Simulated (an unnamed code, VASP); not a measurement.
# CuSO4 (Chalcocyanite) in two plane-wave programs, part 2 of 2

One calculation is typed for both programs; each brings its own data sets. How far apart do they land? The cell is taken from a series of runs on this material, whose earlier steps may have relaxed, scaled, displaced or heated it; both programs get it as it stands.

VASP 6.6.1 and the unnamed code.

So far: The structure; the unnamed code: single point, PBEsol, DFT+U.

## 3. VASP: single point, PBEsol, DFT+U

Level of this step: PBEsol, DFT+U (Cu d 6 eV), spin-polarised from an antiferromagnetic start; plane waves and PAW (Cu, S, O) (VASP).

The same cell, functional, mesh and smearing now go to VASP, with its own data sets.

Lines of VASP's logs that name or quote its potential files are left out.

The input, INCAR:

```
SYSTEM = CuSO4
PREC = Accurate
ENCUT = 520
EDIFF = 1E-06
NELM = 200
ISMEAR = -1
SIGMA = 0.1
LREAL = .FALSE.
ALGO = Normal
GGA = PS
NBANDS = 118
ISPIN = 2
MAGMOM = 0.72 -0.72 -0.72 0.72 0 -0 -0 0 0.01 -0.01 -0.01 0.01 -0.07 0.07 0.07 -0.07 0.03 -0.03 -0.03 0.03 0.03 -0.03 -0.03 0.03
LDAU = .TRUE.
LDAUTYPE = 2
LDAUL = 2 -1 -1
LDAUU = 6 0 0
LDAUJ = 0 0 0
LDAUPRINT = 1
LASPH = .TRUE.
LMAXMIX = 4
LORBIT = 11
LWAVE = .FALSE.
LCHARG = .FALSE.
ISIF = 2
GGA_COMPAT = .FALSE.
KPAR = 4
```

The input, POSCAR:

```
CuSO4
1.0
    8.4090000000      0.0000000000      0.0000000000
    0.0000000000      6.7090000000      0.0000000000
    0.0000000000      0.0000000000      4.8330000000
Cu S O
4 4 16
Direct
    0.0000000000      0.0000000000      0.0000000000
    0.5000000000      0.0000000000      0.5000000000
    0.5000000000      0.5000000000      0.5000000000
    0.0000000000      0.5000000000      0.0000000000
    0.1836300000      0.2500000000      0.4497900000
    0.3163700000      0.7500000000      0.9497900000
    0.6836300000      0.2500000000      0.0502100000
    0.8163700000      0.7500000000      0.5502100000
    0.1293000000      0.2500000000      0.7353000000
    0.3707000000      0.7500000000      0.2353000000
    0.6293000000      0.2500000000      0.7647000000
    0.8707000000      0.7500000000      0.2647000000
    0.3646000000      0.2500000000      0.4385000000
    0.1354000000      0.7500000000      0.9385000000
    0.8646000000      0.2500000000      0.0615000000
    0.6354000000      0.7500000000      0.5615000000
    0.1328000000      0.0674000000      0.3083000000
    0.3672000000      0.9326000000      0.8083000000
    0.6328000000      0.4326000000      0.1917000000
    0.8672000000      0.5674000000      0.6917000000
    0.8672000000      0.9326000000      0.6917000000
    0.6328000000      0.0674000000      0.1917000000
    0.3672000000      0.5674000000      0.8083000000
    0.1328000000      0.4326000000      0.3083000000
```

The input, KPOINTS:

```
Automatic mesh
0
Gamma
4 4 6
0 0 0
```

The projector-augmented-wave data sets are Cu, S and O (PBE family, release 64).

Command:

```bash
$ mpirun -np 4 vasp_std
```

Numbers of over 12 decimals in the logs are rounded to 6 here.

Output:

```text
[banner, memory and clock lines left out]
running    4 mpi-ranks, on    1 nodes
 distrk:  each k-point on    1 cores,    4 groups
 distr:  one band on    1 cores,    1 groups

 POSCAR found type information on POSCAR CuS O
 POSCAR found :  3 types and      24 ions
|                                                                             |
|               ----> ADVICE to this user running VASP <----                  |
|                                                                             |
|     You have a (more or less) 'large supercell' and for larger cells it     |
|     might be more efficient to use real-space projection operators.         |
|     Therefore, try LREAL= Auto in the INCAR file.                           |
|     Mind: For very accurate calculation, you might also keep the            |
|     reciprocal projection scheme (i.e. LREAL=.FALSE.).                      |
|                                                                             |

|                                                                             |
|               ----> ADVICE to this user running VASP <----                  |
|                                                                             |
|     You enforced a specific xc type in the INCAR file but a different       |
|     [... a line on the potential file left out ...]
|     I HOPE YOU KNOW WHAT YOU ARE DOING!                                     |
|                                                                             |

 LDA part: xc-table for (Slater+PW92), standard interpolation
 POSCAR, INCAR and KPOINTS ok, starting setup
 FFT: planning ... GRIDC
 FFT: planning ... GRID_SOFT
 FFT: planning ... GRID
 WAVECAR not read
 entering main loop
       N       E                     dE             d eps       ncg     rms          rms(c)
DAV:   1     0.245885525482E+04    0.24589E+04   -0.71313E+04 17476   0.170E+03
DAV:   2     0.334766024879E+03   -0.21241E+04   -0.18757E+04 18736   0.505E+02
DAV:   3    -0.118590747689E+03   -0.45336E+03   -0.43048E+03 18118   0.226E+02
DAV:   4    -0.156814942608E+03   -0.38224E+02   -0.37109E+02 22880   0.742E+01
DAV:   5    -0.158463117209E+03   -0.16482E+01   -0.16356E+01 25720   0.156E+01    0.917E+01
DAV:   6    -0.137200176135E+03    0.21263E+02   -0.83753E+01 29504   0.922E+01    0.394E+01
DAV:   7    -0.138677886887E+03   -0.14777E+01   -0.21120E+01 26816   0.477E+01    0.162E+01
DAV:   8    -0.140743256454E+03   -0.20654E+01   -0.11575E+01 24936   0.671E+01    0.120E+01
DAV:   9    -0.139597887922E+03    0.11454E+01   -0.44951E+00 25048   0.494E+01    0.419E+00
DAV:  10    -0.139555649269E+03    0.42239E-01   -0.15254E+00 28072   0.207E+01    0.156E+00
DAV:  11    -0.139585285558E+03   -0.29636E-01   -0.30814E-01 25202   0.345E+00    0.100E+00
DAV:  12    -0.139585667085E+03   -0.38153E-03   -0.29229E-02 27384   0.228E+00    0.384E-01
DAV:  13    -0.139586382065E+03   -0.71498E-03   -0.95236E-03 27978   0.122E+00    0.136E-01
DAV:  14    -0.139586588985E+03   -0.20692E-03   -0.22050E-03 26528   0.386E-01    0.767E-02
DAV:  15    -0.139586700473E+03   -0.11149E-03   -0.24640E-04 26632   0.159E-01    0.445E-02
DAV:  16    -0.139586741418E+03   -0.40944E-04   -0.86802E-05 30296   0.143E-01    0.252E-02
DAV:  17    -0.139586781198E+03   -0.39781E-04   -0.65428E-05 29888   0.109E-01    0.250E-02
DAV:  18    -0.139586806663E+03   -0.25465E-04   -0.31777E-05 28680   0.934E-02    0.162E-02
DAV:  19    -0.139586816034E+03   -0.93708E-05   -0.30170E-05 29064   0.946E-02    0.771E-03
DAV:  20    -0.139586819857E+03   -0.38232E-05   -0.14442E-05 22400   0.358E-02    0.692E-03
DAV:  21    -0.139586820668E+03   -0.81090E-06   -0.31870E-06 14896   0.133E-02
   1 F= -.13958682E+03 E0= -.13958672E+03  d E =-.205415E-03  mag=     0.0000
```

From OUTCAR (step 3):

```text
ion  position               nearest neighbor table
   1  0.000  0.000  0.000-  17 1.92  21 1.92  14 2.05  15 2.05   9 2.37  12 2.37
   2  0.500  0.000  0.500-  18 1.92  22 1.92  13 2.05  16 2.05  10 2.37  11 2.37
   3  0.500  0.500  0.500-  19 1.92  23 1.92  13 2.05  16 2.05  10 2.37  11 2.37
   4  0.000  0.500  0.000-  20 1.92  24 1.92  14 2.05  15 2.05   9 2.37  12 2.37
   5  0.184  0.250  0.450-   9 1.45  17 1.47  24 1.47  13 1.52
   6  0.316  0.750  0.950-  10 1.45  18 1.47  23 1.47  14 1.52
   7  0.684  0.250  0.050-  11 1.45  19 1.47  22 1.47  15 1.52
   8  0.816  0.750  0.550-  12 1.45  20 1.47  21 1.47  16 1.52
   9  0.129  0.250  0.735-   5 1.45   4 2.37   1 2.37
  10  0.371  0.750  0.235-   6 1.45   3 2.37   2 2.37
  11  0.629  0.250  0.765-   7 1.45   3 2.37   2 2.37
  12  0.871  0.750  0.265-   8 1.45   4 2.37   1 2.37
  13  0.365  0.250  0.438-   5 1.52   3 2.05   2 2.05
  14  0.135  0.750  0.938-   6 1.52   4 2.05   1 2.05
  15  0.865  0.250  0.062-   7 1.52   4 2.05   1 2.05
  16  0.635  0.750  0.562-   8 1.52   3 2.05   2 2.05
  17  0.133  0.067  0.308-   5 1.47   1 1.92
  18  0.367  0.933  0.808-   6 1.47   2 1.92
  19  0.633  0.433  0.192-   7 1.47   3 1.92
  20  0.867  0.567  0.692-   8 1.47   4 1.92
  21  0.867  0.933  0.692-   8 1.47   1 1.92
  22  0.633  0.067  0.192-   7 1.47   2 1.92
  23  0.367  0.567  0.808-   6 1.47   3 1.92
  24  0.133  0.433  0.308-   5 1.47   4 1.92

  LATTYP: Found a simple orthorhombic cell.
 ALAT       =     4.8330000000
 B/A-ratio  =     1.3881647010
 C/A-ratio  =     1.7399130975

 Subroutine GETGRP returns: Found  8 space group operations
 (whereof  2 operations were pure point group operations)

The static configuration has the point symmetry S_2 .
 The point group associated with its full space group is D_2h.

 Found     36 irreducible k-points:

   k-points           NKPTS =     36   k-points in BZ     NKDIM =     36   number of bands    NBANDS=    118

   dimension x,y,z NGX =    64 NGY =   50 NGZ =   36
   dimension x,y,z NGXF=   128 NGYF=  100 NGZF=   72

   ENCUT  =  520.0 eV  38.22 Ry    6.18 a.u.  15.64 12.47  8.99*2*pi/ulx,y,z

   NELECT =     164.0000    total number of electrons

 k-points in reciprocal lattice and weights: Automatic mesh
   0.00000000  0.00000000  0.00000000       0.010
   0.25000000  0.00000000  0.00000000       0.021
   0.50000000  0.00000000  0.00000000       0.010
   0.00000000  0.25000000  0.00000000       0.021
   0.25000000  0.25000000  0.00000000       0.042
   0.50000000  0.25000000  0.00000000       0.021
   0.00000000  0.50000000  0.00000000       0.010
   0.25000000  0.50000000  0.00000000       0.021
   0.50000000  0.50000000  0.00000000       0.010
[...]
0.25000000  0.50000000  0.50000000       0.021
   0.50000000  0.50000000  0.50000000       0.010

atom =   1  type =  1  l = 2

 onsite density matrix

spin component  1

  0.9971 -0.0001  0.0134  0.0112  0.0070
 -0.0001  0.9850  0.0038  0.0077  0.0020
  0.0134  0.0038  0.9894  0.0123  0.0047
  0.0112  0.0077  0.0123  0.9959  0.0103
  0.0070  0.0020  0.0047  0.0103  0.9795

spin component  2

  0.7313 -0.0981 -0.2024 -0.2425 -0.1099
 -0.0981  0.9470 -0.0764 -0.0872 -0.0419
 -0.2024 -0.0764  0.8122 -0.1951 -0.0911
 -0.2425 -0.0872 -0.1951  0.7498 -0.1020
 -0.1099 -0.0419 -0.0911 -0.1020  0.9257

 occupancies and eigenvectors

  o =  0.2494  v =  0.0000  0.0000  0.0000  0.0000  0.0000  0.5860  0.2202  0.4767  0.5608  0.2576      0.0000  0.0000  0.0000  0.0000  0.0000  0.0000  0.0000  0.0000  0.0000  0.0000
  o =  0.9717  v =  0.0000  0.0000  0.0000  0.0000  0.0000 -0.1407  0.1064  0.2271 -0.4709  0.8340      0.0000  0.0000  0.0000  0.0000  0.0000  0.0000  0.0000  0.0000  0.0000  0.0000
[...]
82       1.5827      0.99999
     83       3.8072      0.00004
     84       4.0714      0.00000
     85       7.9367      0.00000
     86       8.0027      0.00000
     87       9.4879      0.00000
    ...

 k-point     4 :       0.0000    0.2500    0.0000
  band No.  band energies     occupation
    ...
     78       1.1703      1.00000
     79       1.3931      1.00000
     80       1.6044      0.99999
     81       1.7203      0.99998
     82       1.7784      0.99996
     83       3.8540      0.00003
     84       4.0828      0.00000
     85       7.3529      0.00000
     86       9.1809      0.00000
     87       9.3997      0.00000
    ...

 k-point     5 :       0.2500    0.2500    0.0000
  band No.  band energies     occupation
    ...
     78       1.2650      1.00000
     79       1.4126      1.00000
     80       1.5743      1.00000
     81       1.6557      0.99999
     82       1.7216      0.99998
     83       3.8410      0.00003
     84       4.0465      0.00000
     85       7.6106      0.00000
     86       8.9905      0.00000
     87       9.2716      0.00000
    ...

 k-point     6 :       0.5000    0.2500    0.0000
  band No.  band energies     occupation
    ...
     78       1.3752      1.00000
     79       1.4685      1.00000
     80       1.4973      1.00000
     81       1.5576      1.00000
     82       1.6528      0.99999
     83       3.8280      0.00003
     84       4.0101      0.00001
     85       8.2279      0.00000
     86       8.2817      0.00000
     87       9.3826      0.00000
    ...

 spin component 2
 k-point     1 :       0.0000    0.0000    0.0000
  band No.  band energies     occupation
    ...
     78       1.1197      1.00000
     79       1.4075      1.00000
     80       1.6472      0.99999
     81       1.7376      0.99997
     82       1.7502      0.99997
     83       3.8332      0.00003
     84       4.1539      0.00000
     85       6.9872      0.00000
     86       9.2422      0.00000
     87       9.4026      0.00000
    ...

 k-point     2 :       0.2500    0.0000    0.0000
  band No.  band energies     occupation
    ...
     78       1.2208      1.00000
     79       1.4486      1.00000
     80       1.5880      0.99999
     81       1.6804      0.99999
     82       1.6849      0.99998
     83       3.8204      0.00004
     84       4.1129      0.00000
     85       7.2664      0.00000
     86       8.7984      0.00000
     87       9.3809      0.00000
    ...

 k-point     3 :       0.5000    0.0000    0.0000
  band No.  band energies     occupation
    ...
     78       1.4055      1.00000
     79       1.4176      1.00000
     80       1.5528      1.00000
     81       1.5583      1.00000
     82       1.5827      0.99999
     83       3.8072      0.00004
     84       4.0714      0.00000
     85       7.9367      0.00000
     86       8.0027      0.00000
     87       9.4879      0.00000
    ...

  Total       -0.6276062     -0.0569227      0.9752528      0.0000000      0.0000000      0.0000000
  in kB       -3.6878977     -0.3344856      5.7307157      0.0000000      0.0000000      0.0000000
  external PRESSURE =       0.5694441 kB  Pullay stress =       0.0000000 kB

  energy-cutoff  :      520.00
  volume of cell :      272.66
      direct lattice vectors                 reciprocal lattice vectors
     8.409000000  0.000000000  0.000000000     0.118920205  0.000000000  0.000000000
     0.000000000  6.709000000  0.000000000     0.000000000  0.149053510  0.000000000
     0.000000000  0.000000000  4.833000000     0.000000000  0.000000000  0.206910821

 POSITION                                       TOTAL-FORCE (eV/Angst)
 -----------------------------------------------------------------------------------
      0.00000      0.00000      0.00000        -0.000000      0.000000     -0.000000
      4.20450      0.00000      2.41650        -0.000000      0.000000     -0.000000
      4.20450      3.35450      2.41650        -0.000000      0.000000     -0.000000
      0.00000      3.35450      0.00000        -0.000000      0.000000     -0.000000
      1.54414      1.67725      2.17384        -0.077751      0.000000      0.046404
      2.66036      5.03175      4.59034         0.077751      0.000000      0.046404
      5.74864      1.67725      0.24266        -0.077751      0.000000     -0.046404
      6.86486      5.03175      2.65916         0.077751      0.000000     -0.046404
      1.08728      1.67725      3.55370        -0.204128      0.000000      0.561499
      3.11722      5.03175      1.13720         0.204128      0.000000      0.561499
      5.29178      1.67725      3.69580        -0.204128      0.000000     -0.561499
      7.32172      5.03175      1.27930         0.204128      0.000000     -0.561499
      3.06592      1.67725      2.11927         0.527091      0.000000     -0.040013
      1.13858      5.03175      4.53577        -0.527091      0.000000     -0.040013
      7.27042      1.67725      0.29723         0.527091      0.000000      0.040013
      5.34308      5.03175      2.71373        -0.527091      0.000000      0.040013
      1.11672      0.45219      1.49001        -0.203479     -0.500945     -0.393890
      3.08778      6.25681      3.90651         0.203479      0.500945     -0.393890
      5.32122      2.90231      0.92649        -0.203479      0.500945      0.393890
      7.29228      3.80669      3.34299         0.203479     -0.500945      0.393890
      7.29228      6.25681      3.34299         0.203479      0.500945      0.393890
      5.32122      0.45219      0.92649        -0.203479     -0.500945      0.393890
      3.08778      3.80669      3.90651         0.203479     -0.500945     -0.393890
      1.11672      2.90231      1.49001        -0.203479      0.500945     -0.393890
 -----------------------------------------------------------------------------------
    total drift:                                0.000000      0.000000     -0.000000

  FREE ENERGIE OF THE ION-ELECTRON SYSTEM (eV)
  ---------------------------------------------------
  free  energy   TOTEN  =      -139.5868206679 eV

  energy  without entropy=     -139.5866152530  energy(sigma->0) =     -139.58671796

 total charge
# of ion       s       p       d       tot
------------------------------------------
    1        0.301   0.342   9.093   9.736
    2        0.301   0.342   9.093   9.736
    3        0.301   0.342   9.093   9.736
    4        0.301   0.342   9.093   9.736
    5        1.225   2.294   0.000   3.519
    6        1.225   2.294   0.000   3.519
    7        1.225   2.294   0.000   3.519
    8        1.225   2.294   0.000   3.519
    9        1.579   3.576   0.000   5.155
   10        1.579   3.576   0.000   5.155
   11        1.579   3.576   0.000   5.155
   12        1.579   3.576   0.000   5.155
   13        1.563   3.564   0.000   5.126
   14        1.563   3.564   0.000   5.126
   15        1.563   3.564   0.000   5.126
   16        1.563   3.564   0.000   5.126
   17        1.570   3.602   0.000   5.172
   18        1.570   3.602   0.000   5.172
   19        1.570   3.602   0.000   5.172
   20        1.570   3.602   0.000   5.172
   21        1.570   3.602   0.000   5.172
   22        1.570   3.602   0.000   5.172
   23        1.570   3.602   0.000   5.172
   24        1.570   3.602   0.000   5.172
--------------------------------------------------
tot         31.234  67.917  36.372 135.523

 magnetization (x)
# of ion       s       p       d       tot
------------------------------------------
    1        0.001   0.000   0.781   0.782
    2       -0.001  -0.000  -0.781  -0.782
    3       -0.001  -0.000  -0.781  -0.782
    4        0.001   0.000   0.781   0.782
    5        0.001   0.003   0.000   0.003
    6       -0.001  -0.003   0.000  -0.003
    7       -0.001  -0.003   0.000  -0.003
    8        0.001   0.003   0.000   0.003
    9        0.000   0.010   0.000   0.010
   10       -0.000  -0.010   0.000  -0.010
   11       -0.000  -0.010   0.000  -0.010
   12        0.000   0.010   0.000   0.010
   13       -0.008  -0.062   0.000  -0.070
   14        0.008   0.062   0.000   0.070
   15        0.008   0.062   0.000   0.070
   16       -0.008  -0.062   0.000  -0.070
   17        0.004   0.024   0.000   0.029
   18       -0.004  -0.024   0.000  -0.029
   19       -0.004  -0.024   0.000  -0.029
   20        0.004   0.024   0.000   0.029
   21        0.004   0.024   0.000   0.029
   22       -0.004  -0.024   0.000  -0.029
   23       -0.004  -0.024   0.000  -0.029
   24        0.004   0.024   0.000   0.029
--------------------------------------------------
tot          0.000   0.000   0.000   0.000
```

The magnetic state follows from one typed start and may not be the lowest.

## 4. Comparison

Known differences besides the potentials themselves: VASP starts from the moments at which the unnamed code ended; U acts on the PAW sphere in VASP and on atomic orbitals in the unnamed code, so only states and trends compare; the data sets hold 196 valence electrons in the unnamed code (on its default PAW (the set named soft_2) files) and 164 in VASP; the cutoff is 420 eV in the unnamed code and 520 eV in VASP; the unnamed code makes its cores anew for this functional, VASP keeps those of its PBE data sets; site moments are counted in spheres of each program's own size. Total energies have different zeros and are not compared.

The two programs side by side:

```csv
quantity,unnamed code,VASP,difference
moment on Cu1 (μB),0.72,0.78,-0.07
moment on Cu2 (μB),-0.72,-0.78,+0.07
moment on Cu3 (μB),-0.72,-0.78,+0.07
moment on Cu4 (μB),0.72,0.78,-0.07
moment on O13 (μB),-0.07,-0.07,0.00
moment on O14 (μB),0.07,0.07,0.00
moment on O15 (μB),0.07,0.07,0.00
moment on O16 (μB),-0.07,-0.07,0.00
```

## 5. Summary of results

- difference in moment on Cu1 (single point, PBEsol, DFT+U): -0.066 μB

What this shows: The difference in moment on Cu1 is -0.066 μB (single point, PBEsol, DFT+U). The data sets hold unlike numbers of valence electrons (196 in the unnamed code and 164 in VASP), so part of the differences may come from the potentials. How closely two codes agree says nothing of how well the functional describes the real material.

[Lines on the potential files, build, host, timing and source positions are cut from VASP's logs without a mark.]

[Logs are printed without paths, hosts, clocks, repeated set-up lines and the standing remarks that a program may print on its own settings, such as how far it seeks lower states.]

[Hosts, paths, dates, database ids (printed as entryN), source tags and the programs' standing remarks are cut or masked in the printed files.]

[VASP runs that did not converge can be left out without a line of their own.]
